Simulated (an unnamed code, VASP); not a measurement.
# Cross-check of Sn between VASP and the unnamed code, part 2 of 5

Aim: how closely do two programs agree when they are given the same cell, functional and k mesh? The structure shown is the end of the unnamed-code relaxation below.

VASP 6.6.1 and the unnamed code.

So far: The structure; the unnamed code: relaxation, PBEsol.

**3. VASP: single point, PBEsol, pair 1**

Level of this step: PBEsol; plane waves and PAW (Sn_d) (VASP).

The same cell, functional, mesh and smearing now go to VASP, with its own data sets.

Lines of VASP's logs that name or quote its potential files are left out.

INCAR

```
SYSTEM = Sn
PREC = Accurate
ENCUT = 500
EDIFF = 1E-06
NELM = 120
ISMEAR = 0
SIGMA = 0.015
LREAL = .FALSE.
ALGO = Normal
GGA = PS
NBANDS = 20
LORBIT = 11
LWAVE = .FALSE.
LCHARG = .FALSE.
ISIF = 2
ISYM = 2
LASPH = .TRUE.
GGA_COMPAT = .FALSE.
KPAR = 2
```

POSCAR

```
Sn
1.0
   -0.0012676404      3.1561952839      3.1561952839
    3.1561952839     -0.0012676404      3.1561952839
    3.1561952839      3.1561952839     -0.0012676404
Sn
2
Direct
    0.4999342612      0.4999342612      0.4999342612
    0.7500657388      0.7500657388      0.7500657388
```

KPOINTS

```
Points of the shifted mesh
1728
Reciprocal
 0.0416666667  0.0416666667  0.0416666667 1
 0.0416666667  0.0416666667  0.1250000000 1
 0.0416666667  0.0416666667  0.2083333333 1
 0.0416666667  0.0416666667  0.2916666667 1
 0.0416666667  0.0416666667  0.3750000000 1
 0.0416666667  0.0416666667  0.4583333333 1
 0.0416666667  0.0416666667  0.5416666667 1
 0.0416666667  0.0416666667  0.6250000000 1
 0.0416666667  0.0416666667  0.7083333333 1
 0.0416666667  0.0416666667  0.7916666667 1
 0.0416666667  0.0416666667  0.8750000000 1
 0.0416666667  0.0416666667  0.9583333333 1
 0.0416666667  0.1250000000  0.0416666667 1
 0.0416666667  0.1250000000  0.1250000000 1
 0.0416666667  0.1250000000  0.2083333333 1
 0.0416666667  0.1250000000  0.2916666667 1
 0.0416666667  0.1250000000  0.3750000000 1
 0.0416666667  0.1250000000  0.4583333333 1
 0.0416666667  0.1250000000  0.5416666667 1
 0.0416666667  0.1250000000  0.6250000000 1
 0.0416666667  0.1250000000  0.7083333333 1
 0.0416666667  0.1250000000  0.7916666667 1
 0.0416666667  0.1250000000  0.8750000000 1
 0.0416666667  0.1250000000  0.9583333333 1
 0.0416666667  0.2083333333  0.0416666667 1
 0.0416666667  0.2083333333  0.1250000000 1
 0.0416666667  0.2083333333  0.2083333333 1
 0.0416666667  0.2083333333  0.2916666667 1
 0.0416666667  0.2083333333  0.3750000000 1
 0.0416666667  0.2083333333  0.4583333333 1
 0.0416666667  0.2083333333  0.5416666667 1
 0.0416666667  0.2083333333  0.6250000000 1
 0.0416666667  0.2083333333  0.7083333333 1
 0.0416666667  0.2083333333  0.7916666667 1
 0.0416666667  0.2083333333  0.8750000000 1
 0.0416666667  0.2083333333  0.9583333333 1
 0.0416666667  0.2916666667  0.0416666667 1
 0.0416666667  0.2916666667  0.1250000000 1
 0.0416666667  0.2916666667  0.2083333333 1
 0.0416666667  0.2916666667  0.2916666667 1
 0.0416666667  0.2916666667  0.3750000000 1
 0.0416666667  0.2916666667  0.4583333333 1
 0.0416666667  0.2916666667  0.5416666667 1
 0.0416666667  0.2916666667  0.6250000000 1
 0.0416666667  0.2916666667  0.7083333333 1
 0.0416666667  0.2916666667  0.7916666667 1
 0.0416666667  0.2916666667  0.8750000000 1
 0.0416666667  0.2916666667  0.9583333333 1
 0.0416666667  0.3750000000  0.0416666667 1
 0.0416666667  0.3750000000  0.1250000000 1
 0.0416666667  0.3750000000  0.2083333333 1
 0.0416666667  0.3750000000  0.2916666667 1
 0.0416666667  0.3750000000  0.3750000000 1
 0.0416666667  0.3750000000  0.4583333333 1
 0.0416666667  0.3750000000  0.5416666667 1
 0.0416666667  0.3750000000  0.6250000000 1
 0.0416666667  0.3750000000  0.7083333333 1
 0.0416666667  0.3750000000  0.7916666667 1
 0.0416666667  0.3750000000  0.8750000000 1
 0.0416666667  0.3750000000  0.9583333333 1
 0.0416666667  0.4583333333  0.0416666667 1
 0.0416666667  0.4583333333  0.1250000000 1
 0.0416666667  0.4583333333  0.2083333333 1
 0.0416666667  0.4583333333  0.2916666667 1
 0.0416666667  0.4583333333  0.3750000000 1
 0.0416666667  0.4583333333  0.4583333333 1
 0.0416666667  0.4583333333  0.5416666667 1
 0.0416666667  0.4583333333  0.6250000000 1
 0.0416666667  0.4583333333  0.7083333333 1
 0.0416666667  0.4583333333  0.7916666667 1
 0.0416666667  0.4583333333  0.8750000000 1
 0.0416666667  0.4583333333  0.9583333333 1
 0.0416666667  0.5416666667  0.0416666667 1
 0.0416666667  0.5416666667  0.1250000000 1
 0.0416666667  0.5416666667  0.2083333333 1
 0.0416666667  0.5416666667  0.2916666667 1
 0.0416666667  0.5416666667  0.3750000000 1
 0.0416666667  0.5416666667  0.4583333333 1
 0.0416666667  0.5416666667  0.5416666667 1
 0.0416666667  0.5416666667  0.6250000000 1
 0.0416666667  0.5416666667  0.7083333333 1
 0.0416666667  0.5416666667  0.7916666667 1
 0.0416666667  0.5416666667  0.8750000000 1
 0.0416666667  0.5416666667  0.9583333333 1
 0.0416666667  0.6250000000  0.0416666667 1
 0.0416666667  0.6250000000  0.1250000000 1
 0.0416666667  0.6250000000  0.2083333333 1
 0.0416666667  0.6250000000  0.2916666667 1
 0.0416666667  0.6250000000  0.3750000000 1
 0.0416666667  0.6250000000  0.4583333333 1
 0.0416666667  0.6250000000  0.5416666667 1
 0.0416666667  0.6250000000  0.6250000000 1
 0.0416666667  0.6250000000  0.7083333333 1
 0.0416666667  0.6250000000  0.7916666667 1
 0.0416666667  0.6250000000  0.8750000000 1
 0.0416666667  0.6250000000  0.9583333333 1
 0.0416666667  0.7083333333  0.0416666667 1
 0.0416666667  0.7083333333  0.1250000000 1
 0.0416666667  0.7083333333  0.2083333333 1
 0.0416666667  0.7083333333  0.2916666667 1
 0.0416666667  0.7083333333  0.3750000000 1
 0.0416666667  0.7083333333  0.4583333333 1
 0.0416666667  0.7083333333  0.5416666667 1
 0.0416666667  0.7083333333  0.6250000000 1
 0.0416666667  0.7083333333  0.7083333333 1
 0.0416666667  0.7083333333  0.7916666667 1
 0.0416666667  0.7083333333  0.8750000000 1
 0.0416666667  0.7083333333  0.9583333333 1
 0.0416666667  0.7916666667  0.0416666667 1
 0.0416666667  0.7916666667  0.1250000000 1
 0.0416666667  0.7916666667  0.2083333333 1
 0.0416666667  0.7916666667  0.2916666667 1
[... 1390 lines left out ...]
 0.8750000000  0.4583333333  0.1250000000 1
 0.8750000000  0.4583333333  0.2083333333 1
 0.8750000000  0.4583333333  0.2916666667 1
 0.8750000000  0.4583333333  0.3750000000 1
 0.8750000000  0.4583333333  0.4583333333 1
 0.8750000000  0.4583333333  0.5416666667 1
 0.8750000000  0.4583333333  0.6250000000 1
 0.8750000000  0.4583333333  0.7083333333 1
 0.8750000000  0.4583333333  0.7916666667 1
 0.8750000000  0.4583333333  0.8750000000 1
 0.8750000000  0.4583333333  0.9583333333 1
 0.8750000000  0.5416666667  0.0416666667 1
 0.8750000000  0.5416666667  0.1250000000 1
 0.8750000000  0.5416666667  0.2083333333 1
 0.8750000000  0.5416666667  0.2916666667 1
 0.8750000000  0.5416666667  0.3750000000 1
 0.8750000000  0.5416666667  0.4583333333 1
 0.8750000000  0.5416666667  0.5416666667 1
 0.8750000000  0.5416666667  0.6250000000 1
 0.8750000000  0.5416666667  0.7083333333 1
 0.8750000000  0.5416666667  0.7916666667 1
 0.8750000000  0.5416666667  0.8750000000 1
 0.8750000000  0.5416666667  0.9583333333 1
 0.8750000000  0.6250000000  0.0416666667 1
 0.8750000000  0.6250000000  0.1250000000 1
 0.8750000000  0.6250000000  0.2083333333 1
 0.8750000000  0.6250000000  0.2916666667 1
 0.8750000000  0.6250000000  0.3750000000 1
 0.8750000000  0.6250000000  0.4583333333 1
 0.8750000000  0.6250000000  0.5416666667 1
 0.8750000000  0.6250000000  0.6250000000 1
 0.8750000000  0.6250000000  0.7083333333 1
 0.8750000000  0.6250000000  0.7916666667 1
 0.8750000000  0.6250000000  0.8750000000 1
 0.8750000000  0.6250000000  0.9583333333 1
 0.8750000000  0.7083333333  0.0416666667 1
 0.8750000000  0.7083333333  0.1250000000 1
 0.8750000000  0.7083333333  0.2083333333 1
 0.8750000000  0.7083333333  0.2916666667 1
 0.8750000000  0.7083333333  0.3750000000 1
 0.8750000000  0.7083333333  0.4583333333 1
 0.8750000000  0.7083333333  0.5416666667 1
 0.8750000000  0.7083333333  0.6250000000 1
 0.8750000000  0.7083333333  0.7083333333 1
 0.8750000000  0.7083333333  0.7916666667 1
 0.8750000000  0.7083333333  0.8750000000 1
 0.8750000000  0.7083333333  0.9583333333 1
 0.8750000000  0.7916666667  0.0416666667 1
 0.8750000000  0.7916666667  0.1250000000 1
 0.8750000000  0.7916666667  0.2083333333 1
 0.8750000000  0.7916666667  0.2916666667 1
 0.8750000000  0.7916666667  0.3750000000 1
 0.8750000000  0.7916666667  0.4583333333 1
 0.8750000000  0.7916666667  0.5416666667 1
 0.8750000000  0.7916666667  0.6250000000 1
 0.8750000000  0.7916666667  0.7083333333 1
 0.8750000000  0.7916666667  0.7916666667 1
 0.8750000000  0.7916666667  0.8750000000 1
 0.8750000000  0.7916666667  0.9583333333 1
 0.8750000000  0.8750000000  0.0416666667 1
 0.8750000000  0.8750000000  0.1250000000 1
 0.8750000000  0.8750000000  0.2083333333 1
 0.8750000000  0.8750000000  0.2916666667 1
 0.8750000000  0.8750000000  0.3750000000 1
 0.8750000000  0.8750000000  0.4583333333 1
 0.8750000000  0.8750000000  0.5416666667 1
 0.8750000000  0.8750000000  0.6250000000 1
 0.8750000000  0.8750000000  0.7083333333 1
 0.8750000000  0.8750000000  0.7916666667 1
 0.8750000000  0.8750000000  0.8750000000 1
 0.8750000000  0.8750000000  0.9583333333 1
 0.8750000000  0.9583333333  0.0416666667 1
 0.8750000000  0.9583333333  0.1250000000 1
 0.8750000000  0.9583333333  0.2083333333 1
 0.8750000000  0.9583333333  0.2916666667 1
 0.8750000000  0.9583333333  0.3750000000 1
 0.8750000000  0.9583333333  0.4583333333 1
 0.8750000000  0.9583333333  0.5416666667 1
 0.8750000000  0.9583333333  0.6250000000 1
 0.8750000000  0.9583333333  0.7083333333 1
 0.8750000000  0.9583333333  0.7916666667 1
 0.8750000000  0.9583333333  0.8750000000 1
 0.8750000000  0.9583333333  0.9583333333 1
 0.9583333333  0.0416666667  0.0416666667 1
 0.9583333333  0.0416666667  0.1250000000 1
 0.9583333333  0.0416666667  0.2083333333 1
 0.9583333333  0.0416666667  0.2916666667 1
 0.9583333333  0.0416666667  0.3750000000 1
 0.9583333333  0.0416666667  0.4583333333 1
 0.9583333333  0.0416666667  0.5416666667 1
 0.9583333333  0.0416666667  0.6250000000 1
 0.9583333333  0.0416666667  0.7083333333 1
 0.9583333333  0.0416666667  0.7916666667 1
 0.9583333333  0.0416666667  0.8750000000 1
 0.9583333333  0.0416666667  0.9583333333 1
 0.9583333333  0.1250000000  0.0416666667 1
 0.9583333333  0.1250000000  0.1250000000 1
 0.9583333333  0.1250000000  0.2083333333 1
 0.9583333333  0.1250000000  0.2916666667 1
 0.9583333333  0.1250000000  0.3750000000 1
 0.9583333333  0.1250000000  0.4583333333 1
 0.9583333333  0.1250000000  0.5416666667 1
 0.9583333333  0.1250000000  0.6250000000 1
 0.9583333333  0.1250000000  0.7083333333 1
 0.9583333333  0.1250000000  0.7916666667 1
 0.9583333333  0.1250000000  0.8750000000 1
 0.9583333333  0.1250000000  0.9583333333 1
 0.9583333333  0.2083333333  0.0416666667 1
 0.9583333333  0.2083333333  0.1250000000 1
 0.9583333333  0.2083333333  0.2083333333 1
 0.9583333333  0.2083333333  0.2916666667 1
 0.9583333333  0.2083333333  0.3750000000 1
 0.9583333333  0.2083333333  0.4583333333 1
 0.9583333333  0.2083333333  0.5416666667 1
 0.9583333333  0.2083333333  0.6250000000 1
 0.9583333333  0.2083333333  0.7083333333 1
 0.9583333333  0.2083333333  0.7916666667 1
 0.9583333333  0.2083333333  0.8750000000 1
 0.9583333333  0.2083333333  0.9583333333 1
 0.9583333333  0.2916666667  0.0416666667 1
 0.9583333333  0.2916666667  0.1250000000 1
 0.9583333333  0.2916666667  0.2083333333 1
 0.9583333333  0.2916666667  0.2916666667 1
 0.9583333333  0.2916666667  0.3750000000 1
 0.9583333333  0.2916666667  0.4583333333 1
 0.9583333333  0.2916666667  0.5416666667 1
 0.9583333333  0.2916666667  0.6250000000 1
 0.9583333333  0.2916666667  0.7083333333 1
 0.9583333333  0.2916666667  0.7916666667 1
 0.9583333333  0.2916666667  0.8750000000 1
 0.9583333333  0.2916666667  0.9583333333 1
 0.9583333333  0.3750000000  0.0416666667 1
 0.9583333333  0.3750000000  0.1250000000 1
 0.9583333333  0.3750000000  0.2083333333 1
 0.9583333333  0.3750000000  0.2916666667 1
 0.9583333333  0.3750000000  0.3750000000 1
 0.9583333333  0.3750000000  0.4583333333 1
 0.9583333333  0.3750000000  0.5416666667 1
 0.9583333333  0.3750000000  0.6250000000 1
 0.9583333333  0.3750000000  0.7083333333 1
 0.9583333333  0.3750000000  0.7916666667 1
 0.9583333333  0.3750000000  0.8750000000 1
 0.9583333333  0.3750000000  0.9583333333 1
 0.9583333333  0.4583333333  0.0416666667 1
 0.9583333333  0.4583333333  0.1250000000 1
 0.9583333333  0.4583333333  0.2083333333 1
 0.9583333333  0.4583333333  0.2916666667 1
 0.9583333333  0.4583333333  0.3750000000 1
 0.9583333333  0.4583333333  0.4583333333 1
 0.9583333333  0.4583333333  0.5416666667 1
 0.9583333333  0.4583333333  0.6250000000 1
 0.9583333333  0.4583333333  0.7083333333 1
 0.9583333333  0.4583333333  0.7916666667 1
 0.9583333333  0.4583333333  0.8750000000 1
 0.9583333333  0.4583333333  0.9583333333 1
 0.9583333333  0.5416666667  0.0416666667 1
 0.9583333333  0.5416666667  0.1250000000 1
 0.9583333333  0.5416666667  0.2083333333 1
 0.9583333333  0.5416666667  0.2916666667 1
 0.9583333333  0.5416666667  0.3750000000 1
 0.9583333333  0.5416666667  0.4583333333 1
 0.9583333333  0.5416666667  0.5416666667 1
 0.9583333333  0.5416666667  0.6250000000 1
 0.9583333333  0.5416666667  0.7083333333 1
 0.9583333333  0.5416666667  0.7916666667 1
 0.9583333333  0.5416666667  0.8750000000 1
 0.9583333333  0.5416666667  0.9583333333 1
 0.9583333333  0.6250000000  0.0416666667 1
 0.9583333333  0.6250000000  0.1250000000 1
 0.9583333333  0.6250000000  0.2083333333 1
 0.9583333333  0.6250000000  0.2916666667 1
 0.9583333333  0.6250000000  0.3750000000 1
 0.9583333333  0.6250000000  0.4583333333 1
 0.9583333333  0.6250000000  0.5416666667 1
 0.9583333333  0.6250000000  0.6250000000 1
 0.9583333333  0.6250000000  0.7083333333 1
 0.9583333333  0.6250000000  0.7916666667 1
 0.9583333333  0.6250000000  0.8750000000 1
 0.9583333333  0.6250000000  0.9583333333 1
 0.9583333333  0.7083333333  0.0416666667 1
 0.9583333333  0.7083333333  0.1250000000 1
 0.9583333333  0.7083333333  0.2083333333 1
 0.9583333333  0.7083333333  0.2916666667 1
 0.9583333333  0.7083333333  0.3750000000 1
 0.9583333333  0.7083333333  0.4583333333 1
 0.9583333333  0.7083333333  0.5416666667 1
 0.9583333333  0.7083333333  0.6250000000 1
 0.9583333333  0.7083333333  0.7083333333 1
 0.9583333333  0.7083333333  0.7916666667 1
 0.9583333333  0.7083333333  0.8750000000 1
 0.9583333333  0.7083333333  0.9583333333 1
 0.9583333333  0.7916666667  0.0416666667 1
 0.9583333333  0.7916666667  0.1250000000 1
 0.9583333333  0.7916666667  0.2083333333 1
 0.9583333333  0.7916666667  0.2916666667 1
 0.9583333333  0.7916666667  0.3750000000 1
 0.9583333333  0.7916666667  0.4583333333 1
 0.9583333333  0.7916666667  0.5416666667 1
 0.9583333333  0.7916666667  0.6250000000 1
 0.9583333333  0.7916666667  0.7083333333 1
 0.9583333333  0.7916666667  0.7916666667 1
 0.9583333333  0.7916666667  0.8750000000 1
 0.9583333333  0.7916666667  0.9583333333 1
 0.9583333333  0.8750000000  0.0416666667 1
 0.9583333333  0.8750000000  0.1250000000 1
 0.9583333333  0.8750000000  0.2083333333 1
 0.9583333333  0.8750000000  0.2916666667 1
 0.9583333333  0.8750000000  0.3750000000 1
 0.9583333333  0.8750000000  0.4583333333 1
 0.9583333333  0.8750000000  0.5416666667 1
 0.9583333333  0.8750000000  0.6250000000 1
 0.9583333333  0.8750000000  0.7083333333 1
 0.9583333333  0.8750000000  0.7916666667 1
 0.9583333333  0.8750000000  0.8750000000 1
 0.9583333333  0.8750000000  0.9583333333 1
 0.9583333333  0.9583333333  0.0416666667 1
 0.9583333333  0.9583333333  0.1250000000 1
 0.9583333333  0.9583333333  0.2083333333 1
 0.9583333333  0.9583333333  0.2916666667 1
 0.9583333333  0.9583333333  0.3750000000 1
 0.9583333333  0.9583333333  0.4583333333 1
 0.9583333333  0.9583333333  0.5416666667 1
 0.9583333333  0.9583333333  0.6250000000 1
 0.9583333333  0.9583333333  0.7083333333 1
 0.9583333333  0.9583333333  0.7916666667 1
 0.9583333333  0.9583333333  0.8750000000 1
 0.9583333333  0.9583333333  0.9583333333 1
```

The projector-augmented-wave data sets are Sn_d (PBE family, release 64).

The run is started by

```
> mpirun -np 2 vasp_std
```

The log of the run:

```text
[banner, memory and clock lines left out]
running    2 mpi-ranks, on    1 nodes
 distrk:  each k-point on    1 cores,    2 groups
 distr:  one band on    1 cores,    1 groups

 POSCAR found type information on POSCAR Sn
 POSCAR found :  1 types and       2 ions
|                                                                             |
|               ----> ADVICE to this user running VASP <----                  |
|                                                                             |
|     You enforced a specific xc type in the INCAR file but a different       |
|     [... a line on the potential file left out ...]
|     I HOPE YOU KNOW WHAT YOU ARE DOING!                                     |
|                                                                             |

 LDA part: xc-table for (Slater+PW92), standard interpolation
 POSCAR, INCAR and KPOINTS ok, starting setup
 FFT: planning ... GRIDC
 FFT: planning ... GRID_SOFT
 FFT: planning ... GRID
 WAVECAR not read
 entering main loop
       N       E                     dE             d eps       ncg     rms          rms(c)
DAV:   1     0.222098545144E+03    0.22210E+03   -0.14796E+04 69616   0.206E+03
DAV:   2     0.146819450825E+02   -0.20742E+03   -0.20362E+03 69372   0.446E+02
DAV:   3    -0.775977398392E+01   -0.22442E+02   -0.22297E+02 78704   0.142E+02
DAV:   4    -0.846305055100E+01   -0.70328E+00   -0.70293E+00 78900   0.283E+01
DAV:   5    -0.848712502963E+01   -0.24074E-01   -0.24074E-01 93860   0.510E+00    0.372E+00
DAV:   6    -0.839716826547E+01    0.89957E-01   -0.49637E-02 93244   0.287E+00    0.210E+00
DAV:   7    -0.835395313585E+01    0.43215E-01   -0.65481E-02 78984   0.281E+00    0.173E-01
DAV:   8    -0.835504812140E+01   -0.10950E-02   -0.76070E-03 77080   0.103E+00    0.586E-02
DAV:   9    -0.835528219339E+01   -0.23407E-03   -0.35055E-04 81232   0.145E-01    0.988E-03
DAV:  10    -0.835528771299E+01   -0.55196E-05   -0.18014E-05 90216   0.389E-02    0.534E-03
DAV:  11    -0.835528875601E+01   -0.10430E-05   -0.26144E-06 60972   0.110E-02    0.688E-04
DAV:  12    -0.835528862545E+01    0.13057E-06   -0.20544E-07 46296   0.706E-03
   1 F= -.83552886E+01 E0= -.83552886E+01  d E =-.582271E-07
```

(Part 2 of 5 ends here.)

[Lines on the potential files, build, host, timing and source positions are cut from VASP's logs without a mark.]

[Logs are printed without paths, hosts, clocks, repeated set-up lines and the standing remarks that a program may print on its own settings, such as how far it seeks lower states.]

[Hosts, paths, dates, database ids (printed as entryN), source tags and the programs' standing remarks are cut or masked in the printed files.]

[VASP runs that did not converge can be left out without a line of their own.]
